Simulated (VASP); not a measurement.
# NiS (Millerite): the relaxed cell at several levels, part 3 of 3

Aim: relax NiS (Millerite) at several levels and hold each cell against experiment. The start is a cell from a database of measured crystal structures.

VASP 6.6.1, plane waves and PAW; the level of theory is named at each step.

So far. Step 3 (Relaxation with LDA): It ends at 12.89 Å³/atom, -8.1 % from the start, with -0.08 GPa left. The conventional cell has a = 9.337 and c = 3.074 Å. Step 4 (Relaxation with PBE): It ends at 13.86 Å³/atom, -1.1 % from the start, with 0.07 GPa left. The conventional cell has a = 9.580 and c = 3.139 Å. Against its usual tendency, PBE gives a cell smaller than the listed one.

### 5. Relaxation with r2SCAN

This step: r2SCAN, spin-polarised from a ferromagnetic start; plane waves and PAW (Ni, S) (VASP 6.6.1).

r2SCAN adds the kinetic-energy density, costs more than a GGA and is run with LASPH.

File INCAR:

```
SYSTEM = NiS
PREC = Accurate
ENCUT = 520
EDIFF = 1E-06
NELM = 100
ISMEAR = -1
SIGMA = 0.05
LREAL = .FALSE.
ALGO = Normal
METAGGA = R2SCAN
LASPH = .TRUE.
NBANDS = 35
ISPIN = 2
MAGMOM = 1 1 1 0 0 0
LMAXMIX = 4
LORBIT = 11
LWAVE = .FALSE.
LCHARG = .FALSE.
KPAR = 2
IBRION = 2
NSW = 60
ISIF = 3
EDIFFG = -0.01
```

File POSCAR:

```
NiS
1.0
    0.0000000000      0.0000000001      3.1499000001
    0.0000000000     -5.5535322393      1.0499666667
    4.8095000000      2.7767661197      1.0499666667
Ni S
3 3
Direct
    0.2636200000      0.7365700000      0.7365700000
    0.0001900000      0.2634300000      0.0000000000
    0.0001900000      0.0000000000      0.2634300000
    0.3916000000      0.3372000000      0.3372000000
    0.7288000000      0.6628000000      0.0000000000
    0.7288000000      0.0000000000      0.6628000000
```

File KPOINTS:

```
Automatic mesh
0
Gamma
9 9 9
0 0 0
```

PAW data sets: Ni and S (PBE family, release 64).

Launch:

```bash
mpirun -np 2 vasp_std
```

What it wrote:

```text
[banner, memory and clock lines left out]
running    2 mpi-ranks, on    1 nodes
[...]
[... a notice as in an earlier step ...]

 LDA part: xc-table for (None), standard interpolation
 POSCAR, INCAR and KPOINTS ok, starting setup
[...]
entering main loop
       N       E                     dE             d eps       ncg     rms          rms(c)
DAV:   1     0.344095571007E+03    0.34410E+03   -0.21572E+04 11900   0.163E+03
DAV:   2    -0.308741834480E+02   -0.37497E+03   -0.35204E+03 11962   0.364E+02
DAV:   3    -0.723427967769E+02   -0.41469E+02   -0.39450E+02 13310   0.133E+02
DAV:   4    -0.740589765780E+02   -0.17162E+01   -0.16986E+01 14791   0.262E+01
[...]
DAV:  16    -0.625868338927E+02   -0.11548E-05   -0.91803E-07  7306   0.125E-02    0.567E-03
DAV:  17    -0.625868351690E+02   -0.12764E-05   -0.72166E-07  7061   0.630E-03    0.232E-03
DAV:  18    -0.625868352068E+02   -0.37747E-07   -0.20183E-07  6889   0.416E-03
   1 F= -.62586835E+02 E0= -.62574441E+02  d E =-.625868E+02  mag=     0.0001
[... from here on, the cycles between the ionic steps are left out ...]
   2 F= -.62600075E+02 E0= -.62588918E+02  d E =-.132402E-01  mag=    -0.0000
   3 F= -.62621232E+02 E0= -.62609545E+02  d E =-.343968E-01  mag=    -0.0000
   4 F= -.62621222E+02 E0= -.62609549E+02  d E =-.343872E-01  mag=     0.0000
   5 F= -.62623507E+02 E0= -.62611764E+02  d E =-.228418E-02  mag=     0.0000
   6 F= -.62623756E+02 E0= -.62611982E+02  d E =-.253376E-02  mag=    -0.0000
   7 F= -.62623756E+02 E0= -.62611979E+02  d E =-.253376E-02  mag=    -0.0000
   8 F= -.62623789E+02 E0= -.62611976E+02  d E =-.329708E-04  mag=     0.0000
 trial-energy change:   -0.000033  1 .order   -0.000034   -0.000121    0.000054
 step:   0.6929(harm=  0.6929)  dis= 0.00037  next Energy=   -62.623798 (dE=-0.420E-04)
 reached required accuracy - stopping structural energy minimisation
```

The job ended after 52 min (2 MPI ranks of AMD EPYC 9R45, shared host; peak memory 0.94 GiB; 1.6 h of CPU time).

OUTCAR, selected parts (step 5):

```text
  Total       -0.0417871     -0.0417871     -0.0573595     -0.0000000     -0.0000000      0.0000000
  in kB       -0.8203844     -0.8203844     -1.1261095     -0.0000000     -0.0000000      0.0000000
  external PRESSURE =      -0.9222928 kB  Pullay stress =       0.0000000 kB

 POSITION                                       TOTAL-FORCE (eV/Angst)
 -----------------------------------------------------------------------------------
      3.50430     -2.02321      2.36660         0.003695     -0.002133     -0.002873
      0.00000     -1.44431      0.28280         0.000000      0.004266     -0.002873
      1.25081      0.72215      0.28280        -0.003695     -0.002133     -0.002873
      1.59744     -0.92228      1.91893        -0.007714      0.004454      0.002873
      0.00000     -3.64616      2.96083         0.000000     -0.008907      0.002873
      3.15766      1.82308      2.96083         0.007714      0.004454      0.002873
 -----------------------------------------------------------------------------------
    total drift:                                0.000022     -0.000013      0.003188

  FREE ENERGIE OF THE ION-ELECTRON SYSTEM (eV)
  ---------------------------------------------------
  free  energy   TOTEN  =       -62.6237891656 eV

  energy  without entropy=      -62.6001618538  energy(sigma->0) =      -62.61197551

[... 3 parts as in an earlier step ...]

[... 2 further parts left out ...]
[key lines of the parts left out:]
E-fermi :   8.3358
```

Step by step:

```tsv
step	energy less that of the first step (eV)	largest force (eV/Å)	pressure (GPa)	volume (Å³)
1	0.0000	0.2090	-4.07	84.13
2	-0.0132	0.2469	3.56	79.87
3	-0.0344	0.1089	-0.04	81.70
4	-0.0344	0.1115	0.05	81.65
5	-0.0367	0.0373	0.12	81.54
6	-0.0369	0.0139	0.09	81.49
7	-0.0369	0.0130	0.12	81.49
8	-0.0370	0.0094	-0.09	81.61
```

```tsv
conventional cell, symmetrised	before	after	change
a (Å)	9.619	9.510	-1.1 %
b (Å)	9.619	9.510	-1.1 %
c (Å)	3.150	3.126	-0.8 %
volume (Å³/atom)	14.02	13.60	-3.0 %
```

The atoms that moved most (Å, as changes of fractional coordinates times the final cell):

```tsv
atom	dx	dy	dz	length
S4	-0.006	0.003	-0.008	0.010
S6	0.006	0.003	-0.008	0.010
S5	0.000	-0.007	-0.008	0.010
Ni1	0.002	-0.001	0.008	0.008
Ni3	-0.002	-0.001	0.008	0.008
Ni2	0.000	0.002	0.008	0.008
```

Final coordinates:

```
Ni S
1.0
     0.00000    0.00000    3.12569
     0.00000   -5.49072    1.04190
     4.75510    2.74536    1.04190
Ni S
3 3
Direct
  0.26584 0.73695 0.73695
  0.00280 0.26305 0.00000
  0.00280 0.00000 0.26305
  0.38996 0.33594 0.33594
  0.72590 0.66406 0.00000
  0.72590 0.00000 0.66406
```

It ends at 13.60 Å³/atom, -3.0 % from the start, with -0.09 GPa left. The conventional cell has a = 9.510 and c = 3.126 Å.

### 6. The cells as a table

This step: relaxed cells at several levels; plane waves and PAW (VASP 6.6.1).

This step runs nothing: it gathers the runs above.

Lengths are those of the conventional cell; cost is the wall time of each run, as given at its step, times its ranks, without the set-up around it. Results by level, by row:

```tsv
level	volume (Å³/atom)	change from the start (%)	a (Å)	c (Å)	largest site moment (μB)	cost (core minutes)
PBEsol	13.19	-5.9	9.417	3.093	0	31.3
LDA	12.89	-8.1	9.337	3.074	0	25.6
PBE	13.86	-1.1	9.58	3.139	0	25.9
r2SCAN	13.6	-3	9.51	3.126	0	104
```

### 7. Outcome

```yaml
volume_pbesol: 13.19 Å³/atom
volume_lda: 12.89 Å³/atom
volume_pbe: 13.86 Å³/atom
volume_r2scan: 13.60 Å³/atom
```

In words: For NiS (Millerite) the levels give volumes between 12.89 Å³/atom (LDA) and 13.86 Å³/atom (PBE), a spread of 7.5 %, while the cost of the finished runs spans a factor of 4.1. Within 1 % of experiment on every length: PBE. The nearest, PBE, is among the cheap ones. Thermal and zero-point expansion, often some tenths of a per cent in length, bear on this order: with the measured lengths lowered by an assumed 0.4 % the nearest is still PBE. The costs hold the number of ionic steps as well as the price of the functional. All runs lost the moments they were started with, so they describe a non-magnetic state; an order that doesn't fit this cell would change the volume. Within 0.02 Å all end in space group R3m; the runs can't lower the symmetry of the start. Only the typed magnetic starts were tried, so the magnetic ground state may differ and with it the other results. Each is a single relaxation on the plane waves of the start cell, so larger changes of volume carry a basis-set error that was not tested here.

Comparison with the measured values:

```
              quantity  measured          PBEsol             LDA             PBE          r2SCAN
lattice constant a (Å)     9.589  9.417 (-1.8 %)  9.337 (-2.6 %)  9.580 (-0.1 %)  9.510 (-0.8 %)
lattice constant c (Å)     3.165  3.093 (-2.3 %)  3.074 (-2.9 %)  3.139 (-0.8 %)  3.126 (-1.2 %)
```

Measured values from arxiv:cond-mat/0207262 (2002).

Verdict: For the lattice constant a, of the levels listed nearest comes PBE (-0.1 %) and farthest LDA (-2.6 %). For the lattice constant c, of the levels listed nearest comes PBE (-0.8 %) and farthest LDA (-2.9 %). The magnetic state of these runs (no moments) need not be that of the sample, so the match is not graded. Zero-point motion and thermal expansion are not in the computed lattice constants.

[Lines on the potential files, build, host, timing and source positions are cut from VASP's logs without a mark.]

[Logs are printed without paths, hosts, clocks, repeated set-up lines and the standing remarks that a program may print on its own settings, such as how far it seeks lower states.]

[Hosts, paths, dates, database ids (printed as entryN), source tags and the programs' standing remarks are cut or masked in the printed files.]

[A measured line is paired with the nearest computed mode of its activity, which favours agreement.]

[In band tables of VASP the shares of atoms and orbitals are scaled to a sum of 1 inside the atoms' spheres.]
